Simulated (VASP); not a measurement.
## LaSi2Os2: single point with r2SCAN

The system is LaSi2Os2.

```xyz
5
Lattice="0.0000 4.1870 0.0000 4.1870 0.0000 0.0000 2.0935 2.0935 -5.0155" Properties=species:S:1:pos:R:3 pbc="T T T"
Os    2.0935    4.1870   -2.5078
Os    4.1870    2.0935   -2.5078
Si    2.0935    2.0935   -1.2539
Si    4.1870    4.1870   -3.7616
La    0.0000    0.0000    0.0000
```

```json
{"Program": "VASP 6.6.1", "Task": "single point", "Functional": "r2SCAN", "Potentials or basis": "VASP PAW PBE potentials, release 64 (Os_sv_GW, Si, La)", "Cutoff": "620 eV", "k mesh": "5 × 5 × 5", "Occupations": "fermi-dirac, width 0.1384 eV", "Spin": "collinear spin", "Starting moments": "[0.2, 0.2, 0.2, 0.2, 0.2] μB", "Dipole correction": "no", "Further INCAR settings": "ALGO = Normal; EDIFF = 1e-06; NBANDS = 38"}
```

The pressure is -1.2 GPa. The largest force is 1.574 eV/Å and the net moment is 0.00 μB per cell. The valence electrons inside the program's atomic spheres are Os 14.70; Si 1.68; La 8.57.

Forces on the atoms (eV/Å):
```
Os   0.000  0.000  0.000
Os   0.000  0.000  0.000
Si   0.000  0.000 -1.574
Si   0.000  0.000  1.574
La   0.000  0.000  0.000
```

Stress tensor (GPa, compression positive):
```
-0.70  0.00  0.00
 0.00 -0.70  0.00
 0.00  0.00 -2.14
```

Levels at points of the mesh, in eV from the Fermi level:
Spin up:
```csv
k point,band 23,band 24,band 25,band 26,band 27,band 28
"(0.00, 0.00, 0.00)",-1.02,-0.52,-0.39,-0.39,0.48,2.05
```
Spin down:
```csv
k point,band 22,band 23,band 24,band 25,band 26,band 27,band 28,band 29
"(0.00, 0.00, 0.00)",-1.55,-1.02,-0.52,-0.39,-0.39,0.48,2.05,2.05
```

It took 13 min on 1 thread of Intel(R) Xeon(R) Platinum 8259CL CPU @ 2.50GHz (Skylake/Cascade Lake), with other jobs on the host, peak memory 0.4 GiB.

Caveat: the PAW data sets were made with another functional, which shifts forces and pressure a little; spin-orbit coupling is left out, which moves the levels of the heavy elements.
